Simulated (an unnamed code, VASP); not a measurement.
## Cross-check of AlRu between VASP and the unnamed code

One calculation is typed for both programs; each brings its own data sets. How far apart do they land? The cell is taken from a series of runs on this material, whose earlier steps may have relaxed, scaled, displaced or heated it; both programs get it as it stands.

Method: plane waves, with VASP 6.6.1 beside it; PBEsol, in the unnamed code.

**1. The structure**

It takes space group Pm-3m (No. 221, cubic). The conventional cell has a = 2.976 Å, b = 2.976 Å, c = 2.976 Å, α = 90.00°, β = 90.00°, γ = 90.00°. Nearest to Al lie 8 Ru at 2.58 Å. Ru has 8 Al at 2.58 Å nearest. Farther neighbours are not listed.

**2. The unnamed code: zone-centre phonons, PBEsol, pair 1**

The unnamed code runs on its PAW soft_1 files.

Second derivatives magnify differences that forces hide, and they need a tight electronic threshold.

input.yaml

```yaml
crystal:
  lattice:
    - [2.9760064477, 0.0, 0.0]
    - [0.0, 2.9760064477, 0.0]
    - [0.0, 0.0, 2.9760064477]
  atoms:
    - { symbol: Al, position: [0.0, 0.0, 0.0] }
    - { symbol: Ru, position: [0.5, 0.5, 0.5] }
kpoints:
  mp_grid: { grid: [16, 16, 16] }
hamiltonian:
  xc: pbesol
  pseudopotentials: { kind: paw, paw: { folder: soft_1 }, xc_functional: pbe }
scf:
  occupations: { method: methfessel_paxton, width: 0.2 }
output:
  eigenvalues: true
phonons:
  method: dfpt
```

Started as:

```
$ dft run input.yaml --threads 4 --pin off --max-ram 10240MiB --backend cpu --events-out ev --progress --plain --runs-dir out
```

Numbers of over 12 decimals in the logs are rounded to 6 here.

Log:

```text
Engine: dft, aarch64-unknown-linux-gnu
Pseudopotentials: kind: paw
Pseudopotential: Al, paw, valence charge 3, recommended cutoff 420 eV (normal), soft_1/Al.paw
Pseudopotential: Ru, paw, valence charge 16, recommended cutoff 420 eV (normal), soft_1/Ru.paw
Functional definition: PBEsol
  exchange = pbesol_x
  correlation = pbesol_c
Crystal: 2 atoms, lattice volume = 26.357 Å³
Basis set: ecut = 420 eV, 485 PW (Γ), exchange–correlation on 40×40×40 points (8 copies of the dense FFT grid, shifted against one another)
Bands: 14, of which v1, the nominal top of the filled ones, is band 10 counted from 1 (9 counted from 0)
Symmetry: 48 space group operations
k-points: 405 of 4096 (irreducible under 8 space group operations, time reversal used)
Non-local potential: Al, projectors of the file, l = 0: 2, l = 1: 2, l = 2: 1
Non-local potential: Ru, projectors of the file, l = 0: 3, l = 1: 2, l = 2: 2, l = 3: 1
PAW form: soft (Blöchl's): semilocal exchange-correlation on the pseudo side does not see the compensation charge
PAW frozen core: Al, regenerated for the run's functional, and the local potential with it (the file was generated under x = pbe(κ = 0.804, μ = 0.219515), c = pbe(β = 0.066725))
PAW frozen core: Ru, regenerated for the run's functional, and the local potential with it (the file was generated under x = pbe(κ = 0.804, μ = 0.219515), c = pbe(β = 0.066725))
PAW one-centre angular grid: Al, 110 points (default); XC on 64 Gauss nodes
PAW one-centre angular grid: Ru, 590 points (default); XC on 64 Gauss nodes
Initial density: superposition of atomic densities (chi_scale 0.1, normalization cell, long waves kept (reshape's long-wave potential 0.00 eV rms))
Initial wavefunctions: pseudopotential atomic-orbital guess
Functional: x = pbesol(κ = 0.804, μ = 0.123457), c = pbesol(β = 0.046)
SCF iter   1: F=—  HF=-6343.381179 eV  |F-HF|=—  |Δ(HF+E_count)|=         —  Δρ=1.17e-1  dr2=4.25e0  ethr=3.10e-3  ⟨swp⟩=4.8  Hψ=27159  notcnv=0
preconditioner: auto → none  [metal: Δε(μ)=0.024 eV  Ē_g=8.895 eV  σ=0.200 eV  W_gap=0.10  n_scr=6 (ndim 8)  ℏωp=24.0 eV  f_vac=0.000  D(μ)=1.40/eV (n_scr^D=18)  sad-step TF]
SCF iter   2: F=—  HF=-6342.718287 eV  |F-HF|=—  |Δ(HF+E_count)|=   6.63e-1  S|Δr|=    0.00e0  Δρ=6.94e-2  dr2=1.57e0  ethr=3.10e-3  ⟨swp⟩=2.9  Hψ=13137  notcnv=0  defer=34
SCF iter   3: F=—  HF=-6342.350081 eV  |F-HF|=—  |Δ(HF+E_count)|=   3.68e-1  S|Δr|=    0.00e0  Δρ=3.80e-3  dr2=3.52e-3  ethr=3.10e-3  ⟨swp⟩=2.2  Hψ=9567  notcnv=0  defer=34
SCF iter   4: F=—  HF=-6342.349550 eV  |F-HF|=—  |Δ(HF+E_count)|=   5.31e-4  S|Δr|=    0.00e0  Δρ=4.75e-4  dr2=1.22e-5  ethr=1.85e-5  ⟨swp⟩=1.7  Hψ=9675  notcnv=0  defer=34
SCF iter   5: F=—  HF=-6342.349561 eV  |F-HF|=—  |Δ(HF+E_count)|=   1.16e-5  S|Δr|=    0.00e0  Δρ=1.27e-4  dr2=3.30e-6  ethr=6.41e-8  ⟨swp⟩=2.0  Hψ=9474  notcnv=0  defer=34
SCF iter   6: F=—  HF=-6342.349561 eV  |F-HF|=—  |Δ(HF+E_count)|=   5.90e-7  S|Δr|=    0.00e0  Δρ=7.07e-6  dr2=1.20e-8  ethr=1.74e-8  ⟨swp⟩=2.7  Hψ=9106  notcnv=0  defer=34
SCF iter   7: F=—  HF=-6342.349559 eV  |F-HF|=—  |Δ(HF+E_count)|=   1.91e-6  S|Δr|=    0.00e0  Δρ=2.79e-7  dr2=6.45e-12  ethr=1.00e-12  ⟨swp⟩=4.9  Hψ=28382  notcnv=0
SCF iter   8: F=-6342.349559 eV  HF=-6342.349559 eV  |F-HF|=9.09e-13  |Δ(HF+E_count)|=  1.82e-12  S|Δr|=    0.00e0  Δρ=3.31e-8  dr2=1.29e-13  ethr=1.00e-12  ⟨swp⟩=3.0  Hψ=20659  notcnv=0
SCF 1 converged in 8 iterations: F = -6342.349559 eV  dr2 = 1.29e-13
  greatest PAW one-centre occupation: 1.000 electrons in one spin orbital (limit 2), on the Ru atom at site 1 (counted from 0), in its partial waves of l = 0
DFPT response loops at Γ: preconditioner auto → Kerker (q_TF=auto, 2.583 Å⁻¹) (partly filled bands, converged f_vac=0.000); β = 1.00, the filter's whole step (`scf.mixing.beta` (0.50) is not read by the response loops under this deck's `scf.mixing.preconditioner`; to damp them name `kerker` or `kerker_dos`, under which they read `scf.mixing.beta`, and type it under 1.00, their step now; both keys bind the ground state too); Broyden in place of MSR1
SCF converged after 8 iterations
Stability not checked: this state was not tested for a lower state beside it, because cold or Methfessel-Paxton smearing, or corrected tetrahedra, fill the levels in a way that the test cannot read (fill_not_monotonic; see scf.lower_state_search)
Free energy (F): -6342.349559 eV
Harris-Foulkes:  -6342.349559 eV  (|F-HF|=9.09e-13)
Internal energy: -6342.348261 eV  (E = F + TS)
E sigma→0 (E₀):  -6342.349234 eV
Entropy (-TS):   -0.001298 eV (-0.649 meV/atom)
Fermi energy:    16.200794 eV
--- Per-component energies (eV) ---
  E_band       = -118.623380
  E_kinetic    = 488.737185
  E_local      = -1797.495862  (includes V_loc(G=0)·N_el)
  E_nonlocal   = 427.511290
  E_hartree    = 651.041399
  E_xc         = -208.502340
  E_vxc        = -246.460350  (∫ρ·V_xc dr)
  E_paw        = -3898.636851  (= ΣΔE_a)
  E_vpaw       = -292.999107  (= ΣTr[D̂ρ^β])
  E_aug_tail   = 0.000651  (compensation charges beyond the density's cutoff)
  E_ewald      = -2005.276169
  E_core_change = 0.272436  (= ΣΔE_core)
  E_smearing   = -0.001298  (= −TS)
  E_closure    = -0.000000  (closes the sum)
  Σ components = -6342.349559   (vs F -6342.349559, Δ=0.00e0)
--- Band table (eV; the first three rows and the last of 405) ---
  k-point 0: bands = [... 6 lower, 12.5077, 16.3820, 16.3820, 16.3820, 22.3280, 22.3280, 22.3280, 27.2328]
  k-point 1: bands = [... 6 lower, 12.5360, 16.2838, 16.2838, 16.3916, 21.9482, 22.4826, 22.4826, 27.0538]
  k-point 2: bands = [... 6 lower, 12.6131, 16.0249, 16.0249, 16.4192, 21.0919, 22.9112, 22.9112, 26.5748]
  k-point 404: bands = [... 6 lower, 11.4700, 17.8493, 17.8493, 18.8853, 20.3198, 20.3198, 20.3198, 24.9045]
--- Phonons (Γ-DFPT): 2 representative perturbations + reference, on 405 of 4096 k-points (Σ response iterations 6) ---
  k mesh reduced under 8 symmetry operations, with k and −k counted as one. Each operation leaves every solved perturbation unchanged. A smaller set is not used because it would not reduce the number of displacements times k-points to solve
  ASR residual: 1.412e-5 → 0.000e0 eV/Å²; symmetrization residual: 2.358e-6 eV/Å²
  ASR residual per site (eV/Å²): 1.41e-5 9.56e-6
  Γ frequencies (cm⁻¹): 0.00 0.00 0.00 321.47 321.47 321.47
  non-analytic LO–TO correction: not included (Born effective charges unavailable; polar crystals: no LO–TO splitting at Γ)
```

Elapsed: 9.5 s, on 4 threads of Arm Neoverse V1, shared host; peak memory 0.66 GiB.

In the SCF lines HF is the Harris–Foulkes energy and dr2 the Hartree energy of the density residual, in eV; the loop may stop once dr2 is under the threshold and the program's other checks hold. Hψ counts applications of the Hamiltonian.

**3. VASP: zone-centre phonons, PBEsol, pair 1**

The same cell, functional, mesh and smearing now go to VASP, with its own data sets.

Lines of VASP's logs that name or quote its potential files are left out.

INCAR

```
SYSTEM = AlRu
PREC = Accurate
ENCUT = 500
EDIFF = 1E-08
NELM = 120
ISMEAR = 1
SIGMA = 0.2
LREAL = .FALSE.
ALGO = Normal
GGA = PS
NBANDS = 14
LASPH = .TRUE.
LORBIT = 11
LWAVE = .FALSE.
LCHARG = .FALSE.
ISIF = 2
IBRION = 8
GGA_COMPAT = .FALSE.
KPAR = 2
```

POSCAR

```
AlRu
1.0
    2.9760064477      0.0000000000      0.0000000000
    0.0000000000      2.9760064477      0.0000000000
    0.0000000000      0.0000000000      2.9760064477
Al Ru
1 1
Direct
    0.0000000000      0.0000000000      0.0000000000
    0.5000000000      0.5000000000      0.5000000000
```

KPOINTS

```
Automatic mesh
0
Gamma
16 16 16
0 0 0
```

Potentials, in the order of the species: Al and Ru_pv (PBE family, release 64).

Started as:

```
$ mpirun -np 2 vasp_std
```

Log:

```text
[banner, memory and clock lines left out]
running    2 mpi-ranks, on    1 nodes
 distrk:  each k-point on    1 cores,    2 groups
 distr:  one band on    1 cores,    1 groups

 POSCAR found type information on POSCAR AlRu
 POSCAR found :  2 types and       2 ions
|                                                                             |
|               ----> ADVICE to this user running VASP <----                  |
|                                                                             |
|     You enforced a specific xc type in the INCAR file but a different       |
|     [... a line on the potential file left out ...]
|     I HOPE YOU KNOW WHAT YOU ARE DOING!                                     |
|                                                                             |

 LDA part: xc-table for (Slater+PW92), standard interpolation
 POSCAR, INCAR and KPOINTS ok, starting setup
 FFT: planning ... GRIDC
 FFT: planning ... GRID_SOFT
 FFT: planning ... GRID
 WAVECAR not read
 entering main loop
       N       E                     dE             d eps       ncg     rms          rms(c)
DAV:   1     0.110685515543E+03    0.11069E+03   -0.92088E+03  4740   0.109E+03
DAV:   2    -0.144879656495E+02   -0.12517E+03   -0.11972E+03  5130   0.313E+02
DAV:   3    -0.163011582183E+02   -0.18132E+01   -0.18047E+01  5598   0.400E+01
DAV:   4    -0.163159993369E+02   -0.14841E-01   -0.14838E-01  5854   0.368E+00
DAV:   5    -0.163162750295E+02   -0.27569E-03   -0.27568E-03  5884   0.434E-01    0.136E+01
DAV:   6    -0.156167661582E+02    0.69951E+00   -0.30650E+00  4740   0.201E+01    0.244E+00
DAV:   7    -0.155368180864E+02    0.79948E-01   -0.23933E-01  4986   0.580E+00    0.216E+00
DAV:   8    -0.155179576355E+02    0.18860E-01   -0.22766E-02  5772   0.120E+00    0.214E-01
DAV:   9    -0.155177311995E+02    0.22644E-03   -0.68283E-04  5766   0.176E-01    0.142E-01
DAV:  10    -0.155177209228E+02    0.10277E-04   -0.37184E-05  5982   0.709E-02    0.164E-02
DAV:  11    -0.155177190024E+02    0.19204E-05   -0.46979E-06  5928   0.262E-02    0.650E-03
DAV:  12    -0.155177185484E+02    0.45402E-06   -0.10438E-07  5744   0.325E-03    0.298E-04
DAV:  13    -0.155177185604E+02   -0.12013E-07   -0.24334E-09  4320   0.433E-04    0.106E-04
DAV:  14    -0.155177185630E+02   -0.26337E-08   -0.31082E-10  4128   0.152E-04
   1 F= -.15517719E+02 E0= -.15517284E+02  d E =-.130516E-02
 Linear response reoptimize wavefunctions to high precision
DAV:   1    -0.155177185631E+02   -0.73669E-10   -0.65487E-11  4422   0.567E-05
 Linear response DOF=           2
 Linear response progress:
  Degree of freedom:   1/  2
       N       E                     dE             d eps       ncg     rms          rms(c)
RMM:   1    -0.662270361816E-02   -0.66227E-02    0.39767E-03 21029   0.111E+00
RMM:   2    -0.612819717547E-02    0.49451E-03   -0.42751E-04 17145   0.149E-01    0.610E-02
RMM:   3    -0.607925788221E-02    0.48939E-04   -0.16368E-04 16722   0.789E-02    0.292E-02
RMM:   4    -0.614961277546E-02   -0.70355E-04   -0.82451E-05 17853   0.530E-02    0.720E-03
RMM:   5    -0.615502143576E-02   -0.54087E-05   -0.25447E-06 17171   0.149E-02    0.182E-03
RMM:   6    -0.615789221479E-02   -0.28708E-05   -0.19913E-07 19445   0.389E-03    0.831E-04
RMM:   7    -0.615674946725E-02    0.11427E-05   -0.19486E-08 18264   0.111E-03    0.117E-04
RMM:   8    -0.615701946991E-02   -0.27000E-06   -0.38009E-09 19320   0.312E-04    0.739E-05
RMM:   9    -0.615711817119E-02   -0.98701E-07   -0.12705E-09 20542   0.102E-04    0.326E-05
RMM:  10    -0.615712582705E-02   -0.76559E-08    0.15862E-09 21083   0.367E-05    0.244E-06
 first order change of Fermi-energy  -0.20883E-03
 force on displaced ion       1 direction 1 :  -8.176  -0.000   0.000
 Linear response progress:
  Degree of freedom:   2/  2
       N       E                     dE             d eps       ncg     rms          rms(c)
RMM:   1    -0.542967020047E+00   -0.54297E+00    0.37191E+00 11957   0.642E+01
RMM:   2    -0.651015501866E+00   -0.10805E+00   -0.11793E-01 16872   0.305E+00    0.162E-01
RMM:   3    -0.651065404179E+00   -0.49902E-04   -0.20830E-03 19663   0.359E-01    0.913E-02
RMM:   4    -0.650420044594E+00    0.64536E-03   -0.23749E-04 19726   0.147E-01    0.223E-02
RMM:   5    -0.650334899325E+00    0.85145E-04   -0.19903E-05 20877   0.374E-02    0.985E-03
RMM:   6    -0.650273387187E+00    0.61512E-04   -0.22274E-06 21565   0.117E-02    0.125E-03
RMM:   7    -0.650271717112E+00    0.16701E-05    0.39109E-07 21635   0.271E-03    0.397E-04
RMM:   8    -0.650271999754E+00   -0.28264E-06   -0.27104E-07 22122   0.110E-03    0.189E-04
RMM:   9    -0.650272984067E+00   -0.98431E-06   -0.33208E-07 22646   0.594E-04    0.748E-05
RMM:  10    -0.650274314030E+00   -0.13300E-05   -0.24250E-07 23509   0.369E-04    0.124E-05
RMM:  11    -0.650274211280E+00    0.10275E-06   -0.14323E-07 24174   0.246E-04    0.451E-06
RMM:  12    -0.650274177530E+00    0.33750E-07   -0.81906E-08 24124   0.202E-04    0.196E-06
RMM:  13    -0.650274150791E+00    0.26739E-07   -0.64988E-08 25235   0.176E-04    0.102E-06
RMM:  14    -0.650274160386E+00   -0.95947E-08   -0.49627E-08 24044   0.162E-04    0.617E-07
 first order change of Fermi-energy   0.21515E-02
 force on displaced ion       2 direction 1 :  -8.175  -0.000  -0.000
 Linear response finished
```

Hardware: 2 MPI ranks of Intel Xeon Platinum 8488C (Sapphire Rapids), shared host.

From OUTCAR (step 3):

```text
ion  position               nearest neighbor table
   1  0.000  0.000  0.000-   2 2.58   2 2.58   2 2.58   2 2.58   2 2.58   2 2.58   2 2.58   2 2.58

  LATTYP: Found a simple cubic cell.
 ALAT       =     2.9760064477

 Subroutine GETGRP returns: Found 48 space group operations
 (whereof 48 operations were pure point group operations)

The static configuration has the point symmetry O_h .

 Found    165 irreducible k-points:

   k-points           NKPTS =    165   k-points in BZ     NKDIM =    165   number of bands    NBANDS=     14

   dimension x,y,z NGX =    24 NGY =   24 NGZ =   24
   dimension x,y,z NGXF=    48 NGYF=   48 NGZF=   48

   ENCUT  =  500.0 eV  36.75 Ry    6.06 a.u.   5.43  5.43  5.43*2*pi/ulx,y,z

   NELECT =      17.0000    total number of electrons

 k-points in reciprocal lattice and weights: Automatic mesh
   0.00000000  0.00000000  0.00000000       0.000
   0.06250000  0.00000000  0.00000000       0.001
   0.12500000  0.00000000  0.00000000       0.001
   0.18750000  0.00000000  0.00000000       0.001
   0.25000000  0.00000000  0.00000000       0.001
   0.31250000  0.00000000  0.00000000       0.001
   0.37500000  0.00000000  0.00000000       0.001
   0.43750000  0.00000000  0.00000000       0.001
   0.50000000  0.00000000  0.00000000       0.001
[...]
0.50000000  0.50000000  0.43750000       0.001
   0.50000000  0.50000000  0.50000000       0.000

 average (electrostatic) potential at core
       1 -68.0392       2 -67.8070

  Total        0.0181009      0.0181009      0.0181009     -0.0000000      0.0000000     -0.0000000
  in kB        1.1002976      1.1002976      1.1002976     -0.0000000      0.0000000     -0.0000000
  external PRESSURE =       1.1002976 kB  Pullay stress =       0.0000000 kB

  energy-cutoff  :      500.00
  volume of cell :       26.36
      direct lattice vectors                 reciprocal lattice vectors
     2.976006448  0.000000000  0.000000000     0.336020777  0.000000000  0.000000000
     0.000000000  2.976006448  0.000000000     0.000000000  0.336020777  0.000000000
     0.000000000  0.000000000  2.976006448     0.000000000  0.000000000  0.336020777

 POSITION                                       TOTAL-FORCE (eV/Angst)
 -----------------------------------------------------------------------------------
      0.00000      0.00000      0.00000         0.000000      0.000000      0.000000
      1.48800      1.48800      1.48800         0.000000      0.000000      0.000000
 -----------------------------------------------------------------------------------
    total drift:                                0.000000     -0.000000     -0.000000

 Eigenvectors and eigenvalues of the dynamical matrix
 ----------------------------------------------------

   1 f  =    9.686675 THz    60.863176 2PiTHz  323.112709 cm-1    40.060852 meV
             X         Y         Z           dx          dy          dz
      0.000000  0.000000  0.000000     0.888440    0.000000   -0.000000
      1.488003  1.488003  1.488003    -0.458993    0.000000    0.000000

   2 f  =    9.686675 THz    60.863176 2PiTHz  323.112709 cm-1    40.060852 meV
             X         Y         Z           dx          dy          dz
      0.000000  0.000000  0.000000     0.000000    0.888440    0.000000
      1.488003  1.488003  1.488003     0.000000   -0.458993    0.000000

   3 f  =    9.686675 THz    60.863176 2PiTHz  323.112709 cm-1    40.060852 meV
             X         Y         Z           dx          dy          dz
      0.000000  0.000000  0.000000    -0.000000   -0.000000    0.888440
      1.488003  1.488003  1.488003    -0.000000    0.000000   -0.458993

   4 f/i=    0.000360 THz     0.002261 2PiTHz    0.012001 cm-1     0.001488 meV
             X         Y         Z           dx          dy          dz
      0.000000  0.000000  0.000000     0.458993   -0.000000    0.000000
      1.488003  1.488003  1.488003     0.888440    0.000000    0.000000

   5 f/i=    0.000360 THz     0.002261 2PiTHz    0.012001 cm-1     0.001488 meV
             X         Y         Z           dx          dy          dz
      0.000000  0.000000  0.000000     0.000000    0.000000   -0.458993
      1.488003  1.488003  1.488003     0.000000    0.000000   -0.888440

   6 f/i=    0.000360 THz     0.002261 2PiTHz    0.012001 cm-1     0.001488 meV
             X         Y         Z           dx          dy          dz
      0.000000  0.000000  0.000000    -0.000000    0.458993    0.000000
      1.488003  1.488003  1.488003     0.000000    0.888440    0.000000

 ELASTIC MODULI CONTR FROM IONIC RELAXATION (kBar)
 Direction    XX          YY          ZZ          XY          YZ          ZX
 --------------------------------------------------------------------------------
 XX           0.0000      0.0000      0.0000      0.0000      0.0000      0.0000
 YY           0.0000      0.0000      0.0000      0.0000      0.0000      0.0000
 ZZ           0.0000      0.0000      0.0000      0.0000      0.0000      0.0000
 XY           0.0000      0.0000      0.0000      0.0000      0.0000      0.0000
 YZ           0.0000      0.0000      0.0000      0.0000      0.0000      0.0000
 ZX           0.0000      0.0000      0.0000      0.0000      0.0000      0.0000
 --------------------------------------------------------------------------------
```

**4. Side by side**

Known differences besides the potentials themselves: the data sets hold 19 valence electrons in the unnamed code (on its PAW soft_1 files) and 17 in VASP; the cutoff is 420 eV in the unnamed code and 500 eV in VASP; the unnamed code makes its cores anew for this functional, VASP keeps those of its PBE data sets. Total energies have different zeros and are not compared.

The two programs side by side:

| quantity | unnamed code | VASP | difference |
| --- | --- | --- | --- |
| optical mode 1 to 3 (cm⁻¹) | 321.5 | 323.1 | -0.51 % |

Modes are paired by rising frequency, not by their patterns, so a pair may set unlike modes beside each other; they are those without the splitting of longitudinal modes.

(Continued in part 2 of 2.)

[Lines on the potential files, build, host, timing and source positions are cut from VASP's logs without a mark.]

[Logs are printed without paths, hosts, clocks, repeated set-up lines and the standing remarks that a program may print on its own settings, such as how far it seeks lower states.]

[Hosts, paths, dates, database ids (printed as entryN), source tags and the programs' standing remarks are cut or masked in the printed files.]

[VASP runs that did not converge can be left out without a line of their own.]
